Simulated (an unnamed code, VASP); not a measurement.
# Cross-check of GaP between VASP and the unnamed code, part 2 of 2

Aim: how closely do two programs agree when they are given the same cell, functional and k mesh? The cell is taken from a series of runs on this material, whose earlier steps may have relaxed, scaled, displaced or heated it; both programs get it as it stands.

VASP 6.6.1 and the unnamed code.

So far: Starting point; VASP: zone-centre phonons, LDA, pair 1.

## Step 3: unnamed code: zone-centre phonons, LDA, pair 1

Level of this step: the unnamed code beside VASP: Kohn-Sham DFT, plane waves, LDA (unnamed code).

The unnamed code runs on its PAW soft_1 files.

The same cell, functional (in two slightly different forms) and mesh now go to the unnamed code, which takes its cutoff from its data sets.

input.yaml

```yaml
crystal:
  lattice:
    - [3.7990721873, 0.0, 0.0]
    - [-1.8995360937, 3.290093025, 0.0]
    - [0.0, 0.0, 6.2651922563]
  atoms:
    - { symbol: Ga, position: [0.6666666667, 0.3333333333, 0.5001089093] }
    - { symbol: Ga, position: [0.3333333333, 0.6666666667, 0.0001089093] }
    - { symbol: P, position: [0.6666666667, 0.3333333333, 0.8738910907] }
    - { symbol: P, position: [0.3333333333, 0.6666666667, 0.3738910907] }
kpoints:
  mp_grid: { grid: [9, 9, 4] }
hamiltonian:
  xc: lda
  pseudopotentials: { kind: paw, paw: { folder: soft_1 }, xc_functional: pbe }
scf:
  occupations: { method: fixed }
output:
  eigenvalues: true
phonons:
  method: fd
  supercell: [1, 1, 1]
  amplitude: 0.01
```

Run with:

```bash
$ dft run input.yaml --threads 4 --pin off --max-ram 8192MiB --backend cpu --events-out ev --progress --plain --runs-dir out
```

Numbers of over 12 decimals in the logs are rounded to 6 here.

The program printed:

```text
Engine: dft, x86_64-unknown-linux-gnu
Pseudopotentials: kind: paw
Pseudopotential: Ga, paw, valence charge 13, recommended cutoff 420 eV (normal), soft_1/Ga.paw
Pseudopotential: P, paw, valence charge 5, recommended cutoff 420 eV (normal), soft_1/P.paw
Functional definition: SPW92
  exchange = slater_x
  correlation = pw_c
Crystal: 4 atoms, lattice volume = 78.311 Å³
Basis set: ecut = 420 eV, 1521 PW (Γ)
Bands: 22, of which v1, the nominal top of the filled ones, is band 18 counted from 1 (17 counted from 0)
Symmetry: 12 space group operations
k-points: 36 of 324 (time reversal used)
Non-local potential: Ga, projectors of the file, l = 0: 2, l = 1: 2, l = 2: 3, l = 3: 1
Non-local potential: P, projectors of the file, l = 0: 2, l = 1: 2, l = 2: 1
PAW form: soft (Blöchl's): semilocal exchange-correlation on the pseudo side does not see the compensation charge
PAW frozen core: Ga, regenerated for the run's functional, and the local potential with it (the file was generated under x = pbe(κ = 0.804, μ = 0.219515), c = pbe(β = 0.066725))
PAW frozen core: P, regenerated for the run's functional, and the local potential with it (the file was generated under x = pbe(κ = 0.804, μ = 0.219515), c = pbe(β = 0.066725))
PAW one-centre angular grid: Ga, 590 points (default); XC on 64 Gauss nodes
PAW one-centre angular grid: P, 110 points (default); XC on 64 Gauss nodes
Initial density: superposition of atomic densities (chi_scale 0.1, normalization cell, long waves kept (reshape's long-wave potential 0.00 eV rms))
Initial wavefunctions: pseudopotential atomic-orbital guess
Functional: x = slater, c = lda
SCF iter   1: F=—  HF=-8867.909708 eV  |F-HF|=—  |Δ(HF+E_count)|=         —  Δρ=4.50e-2  dr2=1.35e0  ethr=3.10e-3  ⟨swp⟩=5.0  Hψ=3375  notcnv=0  defer=68
preconditioner: auto → Resta (q_TF=auto, 2.397 Å⁻¹)  ε∞=4.3  [insulator: Δε(μ)=1.589 eV  Ē_g=13.901 eV  n_scr=22 (ndim 8)  ℏωp=25.2 eV  f_vac=0.000  ε∞_Penn≈4.3]
SCF iter   2: F=—  HF=-8867.617141 eV  |F-HF|=—  |Δ(HF+E_count)|=   2.93e-1  Δρ=2.56e-2  dr2=3.99e-1  ethr=3.10e-3  ⟨swp⟩=2.0  Hψ=1157  notcnv=0  defer=68
SCF iter   3: F=—  HF=-8867.528922 eV  |F-HF|=—  |Δ(HF+E_count)|=   8.82e-2  Δρ=4.92e-3  dr2=1.96e-2  ethr=1.11e-3  ⟨swp⟩=3.0  Hψ=1514  notcnv=0  defer=70
SCF iter   4: F=—  HF=-8867.510301 eV  |F-HF|=—  |Δ(HF+E_count)|=   1.86e-2  Δρ=2.09e-3  dr2=4.71e-3  ethr=5.43e-5  ⟨swp⟩=3.0  Hψ=1581  notcnv=0  defer=70
SCF iter   5: F=—  HF=-8867.509189 eV  |F-HF|=—  |Δ(HF+E_count)|=   1.11e-3  Δρ=8.56e-4  dr2=6.30e-4  ethr=1.31e-5  ⟨swp⟩=2.0  Hψ=1515  notcnv=0  defer=70
SCF iter   6: F=—  HF=-8867.509414 eV  |F-HF|=—  |Δ(HF+E_count)|=   2.25e-4  Δρ=1.05e-4  dr2=1.12e-5  ethr=1.75e-6  ⟨swp⟩=2.9  Hψ=1502  notcnv=0  defer=70
SCF iter   7: F=—  HF=-8867.509420 eV  |F-HF|=—  |Δ(HF+E_count)|=   6.01e-6  Δρ=3.00e-5  dr2=5.49e-7  ethr=3.10e-8  ⟨swp⟩=3.0  Hψ=1449  notcnv=0  defer=63
SCF iter   8: F=—  HF=-8867.509418 eV  |F-HF|=—  |Δ(HF+E_count)|=   1.98e-6  Δρ=5.19e-6  dr2=2.42e-8  ethr=1.53e-9  ⟨swp⟩=2.9  Hψ=1509  notcnv=0  defer=62
SCF iter   9: F=-8867.509418 eV  HF=-8867.509418 eV  |F-HF|=2.51e-10  |Δ(HF+E_count)|=   9.32e-9  Δρ=1.23e-6  dr2=7.84e-10  ethr=2.78e-12  ⟨swp⟩=7.8  Hψ=4904  notcnv=0
SCF 1 converged in 9 iterations: F = -8867.509418 eV  dr2 = 7.84e-10
  greatest PAW one-centre occupation: 0.995 electrons in one spin orbital (limit 2), on the Ga atom at site 1 (counted from 0), in its partial waves of l = 2
Symmetry: 2 space group operations
k-points: 95 of 324 (time reversal used)
Initial density: handed on by an earlier stage of this run
Initial wavefunctions: those handed on with the density
iter 1 solved again at ethr=5.47e-7 eV; its pass at ethr=3.10e-3 eV (dr2=1.97e-4 eV) is discarded
[...]
preconditioner: auto → Resta (q_TF=auto, 2.397 Å⁻¹)  ε∞=4.2  [insulator: Δε(μ)=1.276 eV  Ē_g=14.002 eV  n_scr=22 (ndim 8)  ℏωp=25.2 eV  f_vac=0.015  ε∞_Penn≈4.2]
[...]
SCF 2 converged in 8 iterations: F = -8867.508873 eV  dr2 = 9.52e-12
[...]
preconditioner: auto → Resta (q_TF=auto, 2.397 Å⁻¹)  ε∞=4.2  [insulator: Δε(μ)=1.275 eV  Ē_g=14.002 eV  n_scr=22 (ndim 8)  ℏωp=25.2 eV  f_vac=0.015  ε∞_Penn≈4.2]
[...]
SCF 3 converged in 5 iterations: F = -8867.508869 eV  dr2 = 1.91e-11
  greatest PAW one-centre occupation: 0.995 electrons in one spin orbital (limit 2), on the Ga atom at site 0 (counted from 0), in its partial waves of l = 2
[...]
preconditioner: auto → Resta (q_TF=auto, 2.397 Å⁻¹)  ε∞=4.2  [insulator: Δε(μ)=1.277 eV  Ē_g=14.003 eV  n_scr=22 (ndim 8)  ℏωp=25.2 eV  f_vac=0.015  ε∞_Penn≈4.2]
[...]
SCF iter   4: F=—  HF=-8867.508838 eV  |F-HF|=—  |Δ(HF+E_count)|=   2.89e-6  Δρ=6.91e-6  dr2=4.88e-8  ethr=1.87e-9  ⟨swp⟩=2.0  Hψ=2824  notcnv=0  defer=184
SCF iter   5: F=—  HF=-8867.508838 eV  |F-HF|=—  |Δ(HF+E_count)|=   1.85e-9  Δρ=2.00e-6  dr2=3.92e-9  ethr=1.36e-10  ⟨swp⟩=2.9  Hψ=4088  notcnv=0  defer=184
SCF iter   6: F=—  HF=-8867.508838 eV  |F-HF|=—  |Δ(HF+E_count)|=  7.06e-10  Δρ=1.30e-6  dr2=8.97e-10  ethr=1.09e-11  ⟨swp⟩=2.0  Hψ=3800  notcnv=0  defer=184
SCF iter   7: F=-8867.508838 eV  HF=-8867.508838 eV  |F-HF|=7.64e-11  |Δ(HF+E_count)|=  9.48e-10  Δρ=3.36e-7  dr2=7.93e-11  ethr=1.00e-12  ⟨swp⟩=4.0  Hψ=10051  notcnv=0
SCF 4 converged in 7 iterations: F = -8867.508838 eV  dr2 = 7.93e-11
iter 1 solved again at ethr=2.43e-10 eV; its pass at ethr=3.10e-3 eV (dr2=8.76e-8 eV) is discarded
SCF iter   1: F=—  HF=-8867.508851 eV  |F-HF|=—  |Δ(HF+E_count)|=         —  Δρ=1.42e-5  dr2=8.57e-8  ethr=2.43e-10  ⟨swp⟩=3.3  Hψ=10470  notcnv=0  defer=133
preconditioner: auto → Resta (q_TF=auto, 2.397 Å⁻¹)  ε∞=4.2  [insulator: Δε(μ)=1.280 eV  Ē_g=14.002 eV  n_scr=22 (ndim 8)  ℏωp=25.2 eV  f_vac=0.015  ε∞_Penn≈4.2]
SCF iter   2: F=—  HF=-8867.508851 eV  |F-HF|=—  |Δ(HF+E_count)|=   1.18e-8  Δρ=7.72e-6  dr2=2.44e-8  ethr=2.38e-10  ⟨swp⟩=1.1  Hψ=2096  notcnv=0  defer=133
SCF iter   3: F=—  HF=-8867.508851 eV  |F-HF|=—  |Δ(HF+E_count)|=   4.02e-9  Δρ=1.13e-6  dr2=1.02e-9  ethr=6.79e-11  ⟨swp⟩=2.7  Hψ=3771  notcnv=0  defer=133
SCF iter   4: F=—  HF=-8867.508851 eV  |F-HF|=—  |Δ(HF+E_count)|=  6.17e-10  Δρ=4.72e-7  dr2=1.74e-10  ethr=2.84e-12  ⟨swp⟩=2.0  Hψ=3800  notcnv=0  defer=133
SCF iter   5: F=-8867.508851 eV  HF=-8867.508851 eV  |F-HF|=5.46e-12  |Δ(HF+E_count)|=  1.64e-11  Δρ=1.59e-7  dr2=2.44e-11  ethr=1.00e-12  ⟨swp⟩=5.0  Hψ=8094  notcnv=0
SCF 5 converged in 5 iterations: F = -8867.508851 eV  dr2 = 2.44e-11
SCF converged after 9 iterations
Free energy (F): -8867.509418 eV
Harris-Foulkes:  -8867.509418 eV  (|F-HF|=2.51e-10)
Internal energy: -8867.509418 eV  (E = F + TS)
E sigma→0 (E₀):  -8867.509418 eV
Fermi energy:    7.359693 eV
--- Per-component energies (eV) ---
  E_band       = -117.127983
  E_kinetic    = 364.280199
  E_local      = -3321.756897  (includes V_loc(G=0)·N_el)
  E_nonlocal   = -114.481925
  E_hartree    = 2015.021844
  E_xc         = -271.886953
  E_vxc        = -237.170801  (∫ρ·V_xc dr)
  E_paw        = -4890.345645  (= ΣΔE_a)
  E_vpaw       = -838.043195  (= ΣTr[D̂ρ^β])
  E_aug_tail   = -0.000438  (compensation charges beyond the density's cutoff)
  E_ewald      = -2652.031270
  E_core_change = 3.691666  (= ΣΔE_core)
  E_smearing   = -0.000000  (= −TS)
  E_closure    = -0.000000  (closes the sum)
  Σ components = -8867.509418   (vs F -8867.509418, Δ=0.00e0)
--- Forces (eV/Å), atoms counted from 1 ---
  atom   1  Ga    -0.00000000     0.00000000     0.00025824
  atom   2  Ga     0.00000000    -0.00000000     0.00025824
  atom   3  P     -0.00000000    -0.00000000    -0.00025832
  atom   4  P      0.00000000     0.00000000    -0.00025832
  max |Σ_I F_I| component: 1.55e-7 eV/Å
--- Band table (eV; the first three rows and the last of 36) ---
  k-point 0: bands = [... 14 lower, 6.0471, 7.1582, 7.3597, 7.3597, 8.6459, 9.2521, 10.8821, 10.8821]
  k-point 1: bands = [... 14 lower, 6.2007, 6.2007, 7.1132, 7.1132, 8.8507, 10.0890, 11.1034, 11.1034]
  k-point 2: bands = [... 14 lower, 6.6136, 6.6136, 6.6136, 6.6136, 9.4394, 9.4394, 11.6792, 11.6792]
  k-point 35: bands = [... 14 lower, 3.1574, 3.1574, 5.5168, 5.5168, 9.7313, 9.7313, 12.0016, 12.0016]
--- Phonons: 4 displaced members + reference (amplitude 0.01 Å, Σ member SCF iterations 25) ---
  symmetry images taken by strict's conditions (phonons.symmetry_images: auto; settled by no image being taken that strict refuses); asymmetry of the core-correction force 5.0e-8 eV/Å at the most on a site, 1.4e-7 eV/Å summed over every site of the supercell
  ASR residual: 9.402e-4 → 0.000e0 eV/Å²; symmetrization residual: 9.574e-4 eV/Å²
  largest component of a force at the reference: 2.6e-4 eV/Å
  ASR residual per site (eV/Å²): 8.88e-4 8.88e-4 9.40e-4 9.40e-4
  Γ frequencies (cm⁻¹): 0.00 0.00 0.00 75.59 75.59 232.53 357.14 357.14 362.79 365.83 365.83 374.30
  density of states and harmonic sums: on the 19×19×10 q-mesh, interpolated from the force constants of a 1×1×1 supercell (no non-analytic term)
  largest difference from the sums on the solved wave vectors: F 3.41e-1 eV, S 5.99e-4 and C_V 2.58e-4 eV/K
  zero-point energy: 0.185891 eV/cell   skipped modes (ω ≤ 0): 3   left out of the sums: 6.93e-5 of the cell's modes: C_V's classical limit lies that fraction below 3 k_B per atom; for a crystal, a wire or a layer, F and S can be off by more, and a phonons.interpolated_qmesh denser along its periods is the remedy for the sampling
```

It took 41 s on 4 threads of AMD EPYC (Zen 3), shared host; peak memory 0.46 GiB.

## Step 4: Differences

Known differences besides the potentials themselves: the two LDA forms differ slightly; fixed occupations in the unnamed code, narrow Gaussian smearing in VASP; the cutoff is 420 eV in the unnamed code and 500 eV in VASP; VASP's log shows a relativistic correction to its local exchange, the unnamed code's none. Total energies have different zeros and are not compared.

Compared:

| quantity | unnamed code | VASP | difference |
| --- | --- | --- | --- |
| optical mode 1 to 2 (cm⁻¹) | 75.6 | 75.8 | -0.28 % |
| optical mode 3 (cm⁻¹) | 232.5 | 232.2 | +0.16 % |
| optical mode 4 to 5 (cm⁻¹) | 357.1 | 357.2 | -0.01 % |
| optical mode 6 (cm⁻¹) | 362.8 | 362.5 | +0.07 % |
| optical mode 7 to 8 (cm⁻¹) | 365.8 | 366.6 | -0.20 % |
| optical mode 9 (cm⁻¹) | 374.3 | 376.0 | -0.44 % |

Modes are paired by rising frequency, not by their patterns, so a pair may set unlike modes beside each other; they are those without the splitting of longitudinal modes.

## Step 5: unnamed code: zone-centre phonons, LDA, pair 2

Second derivatives magnify differences that forces hide, and they need a tight electronic threshold.

The cell is taken from a series of runs on this material, whose earlier steps may have relaxed, scaled, displaced or heated it; both programs get it as it stands.

Edit input.yaml of step 3 so:

```diff
@@ -20,4 +20,4 @@
 phonons:
-  method: fd
-  supercell: [1, 1, 1]
-  amplitude: 0.01
+  method: dfpt
+basis:
+  ecutwfc: 340
```

The program printed:

```text
Warning: basis.ecutwfc = 340 eV is below the records' recommended 420 eV, and the density's cutoff is lower with it unless basis.ecutrho_ratio is high enough to keep the records' density cutoff: compare with a run at a higher cutoff
[...]
Crystal: 4 atoms, lattice volume = 78.311 Å³
Basis set: ecut = 340 eV, 1099 PW (Γ), exchange–correlation on 48×48×80 points (8 copies of the dense FFT grid, shifted against one another)
[...]
k mesh reduced under 2 symmetry operations, with k and −k counted as one. Each operation leaves every solved perturbation unchanged. A smaller set is not used because it would not reduce the number of displacements times k-points to solve
  ASR residual: 1.702e-4 → 0.000e0 eV/Å²; symmetrization residual: 6.073e-5 eV/Å²
  ASR residual per site (eV/Å²): 1.70e-4 1.70e-4 2.30e-5 2.30e-5
[...]
non-analytic LO–TO correction: not included (Born effective charges unavailable; polar crystals: no LO–TO splitting at Γ)
[key lines of the parts left out:]
SCF converged after 10 iterations
Free energy (F): -8867.486683 eV
Fermi energy:    7.358486 eV
```

The job ended after 49 s (4 threads of AMD EPYC (Zen 3), shared host; peak memory 0.7 GiB).

## Step 6: VASP: zone-centre phonons, LDA, pair 2

The same cell, functional (in two slightly different forms) and mesh now go to VASP, with its own data sets.

INCAR

```
SYSTEM = GaP
PREC = Accurate
ENCUT = 500
EDIFF = 1E-08
NELM = 120
ISMEAR = 0
SIGMA = 0.01
LREAL = .FALSE.
ALGO = Normal
GGA = CA
NBANDS = 24
LORBIT = 11
LWAVE = .FALSE.
LCHARG = .FALSE.
ISIF = 2
IBRION = 8
LASPH = .TRUE.
GGA_COMPAT = .FALSE.
EFERMI = MIDGAP
KPAR = 2
```

POSCAR

```
GaP
1.0
    3.7990721873      0.0000000000      0.0000000000
   -1.8995360937      3.2900930250      0.0000000000
    0.0000000000      0.0000000000      6.2651922563
Ga P
2 2
Direct
    0.6666666667      0.3333333333      0.5001089093
    0.3333333333      0.6666666667      0.0001089093
    0.6666666667      0.3333333333      0.8738910907
    0.3333333333      0.6666666667      0.3738910907
```

KPOINTS

```
Automatic mesh
0
Gamma
9 9 4
0 0 0
```

The projector-augmented-wave data sets are Ga_d and P (LDA family, release 64).

Run with:

```bash
$ mpirun -np 2 vasp_std
```

The program printed:

```text
[... set-up lines as in an earlier step ...]
 entering main loop
       N       E                     dE             d eps       ncg     rms          rms(c)
[... 19 cycles as in an earlier step ...]
   1 F= -.20870940E+02 E0= -.20870940E+02  d E =0.000000E+00
 Linear response reoptimize wavefunctions to high precision
[... 2 cycles as in an earlier step ...]
 Linear response DOF=           4
 Linear response progress:
  Degree of freedom:   1/  4
       N       E                     dE             d eps       ncg     rms          rms(c)
[... 18 cycles as in an earlier step ...]
 first order change of Fermi-energy   0.52464E+00
 force on displaced ion       1 direction 1 : -10.258   0.001  -0.000
 Linear response progress:
  Degree of freedom:   2/  4
       N       E                     dE             d eps       ncg     rms          rms(c)
[... 18 cycles as in an earlier step ...]
 first order change of Fermi-energy   0.95622E+00
 force on displaced ion       1 direction 3 :   0.000  -0.000 -12.318
 Linear response progress:
  Degree of freedom:   3/  4
       N       E                     dE             d eps       ncg     rms          rms(c)
[... 13 cycles as in an earlier step ...]
 first order change of Fermi-energy   0.38422E+00
 force on displaced ion       3 direction 1 : -10.689  -0.001  -0.001
 Linear response progress:
  Degree of freedom:   4/  4
       N       E                     dE             d eps       ncg     rms          rms(c)
[... 17 cycles as in an earlier step ...]
 first order change of Fermi-energy  -0.95627E+00
 force on displaced ion       3 direction 3 :   0.000  -0.000 -13.132
 Linear response finished
```

From OUTCAR (step 6):

```text
[... 4 parts as in an earlier step ...]
```

## Step 7: Side by side

What differs besides the data sets and the points named for the pairs above, as far as they apply: the cutoff is 340 eV in the unnamed code and 500 eV in VASP; the unnamed code's log warns that its cutoff lies below the recommended one. Total energies have different zeros and are not compared.

Both answers:

| quantity | unnamed code | VASP | difference |
| --- | --- | --- | --- |
| optical mode 1 to 2 (cm⁻¹) | 75.7 | 75.8 | -0.16 % |
| optical mode 3 (cm⁻¹) | 232.6 | 232.2 | +0.20 % |
| optical mode 4 to 5 (cm⁻¹) | 357.1 | 357.2 | -0.02 % |
| optical mode 6 (cm⁻¹) | 362.8 | 362.5 | +0.07 % |
| optical mode 7 to 8 (cm⁻¹) | 365.8 | 366.6 | -0.20 % |
| optical mode 9 (cm⁻¹) | 374.4 | 376.0 | -0.43 % |

Modes are paired by rising frequency, not by their patterns, so a pair may set unlike modes beside each other; they are those without the splitting of longitudinal modes.

## Step 8: Results

```
r.m.s. difference of the optical zone-centre modes, each program's sorted by frequency (zone-centre phonons, LDA, pair 1) : 0.68 cm⁻¹
r.m.s. difference of the optical zone-centre modes, each program's sorted by frequency (zone-centre phonons, LDA, pair 2) : 0.67 cm⁻¹
```

What this shows: The r.m.s. difference of the optical zone-centre modes, each program's sorted by frequency is 0.68 cm⁻¹ (zone-centre phonons, LDA, pair 1). Pairs 1 and 2 hold one cell, so they aren't independent. How closely two codes agree says nothing of how well the functional describes the real material.

[Lines on the potential files, build, host, timing and source positions are cut from VASP's logs without a mark.]

[Logs are printed without paths, hosts, clocks, repeated set-up lines and the standing remarks that a program may print on its own settings, such as how far it seeks lower states.]

[Hosts, paths, dates, database ids (printed as entryN), source tags and the programs' standing remarks are cut or masked in the printed files.]

[VASP runs that did not converge can be left out without a line of their own.]
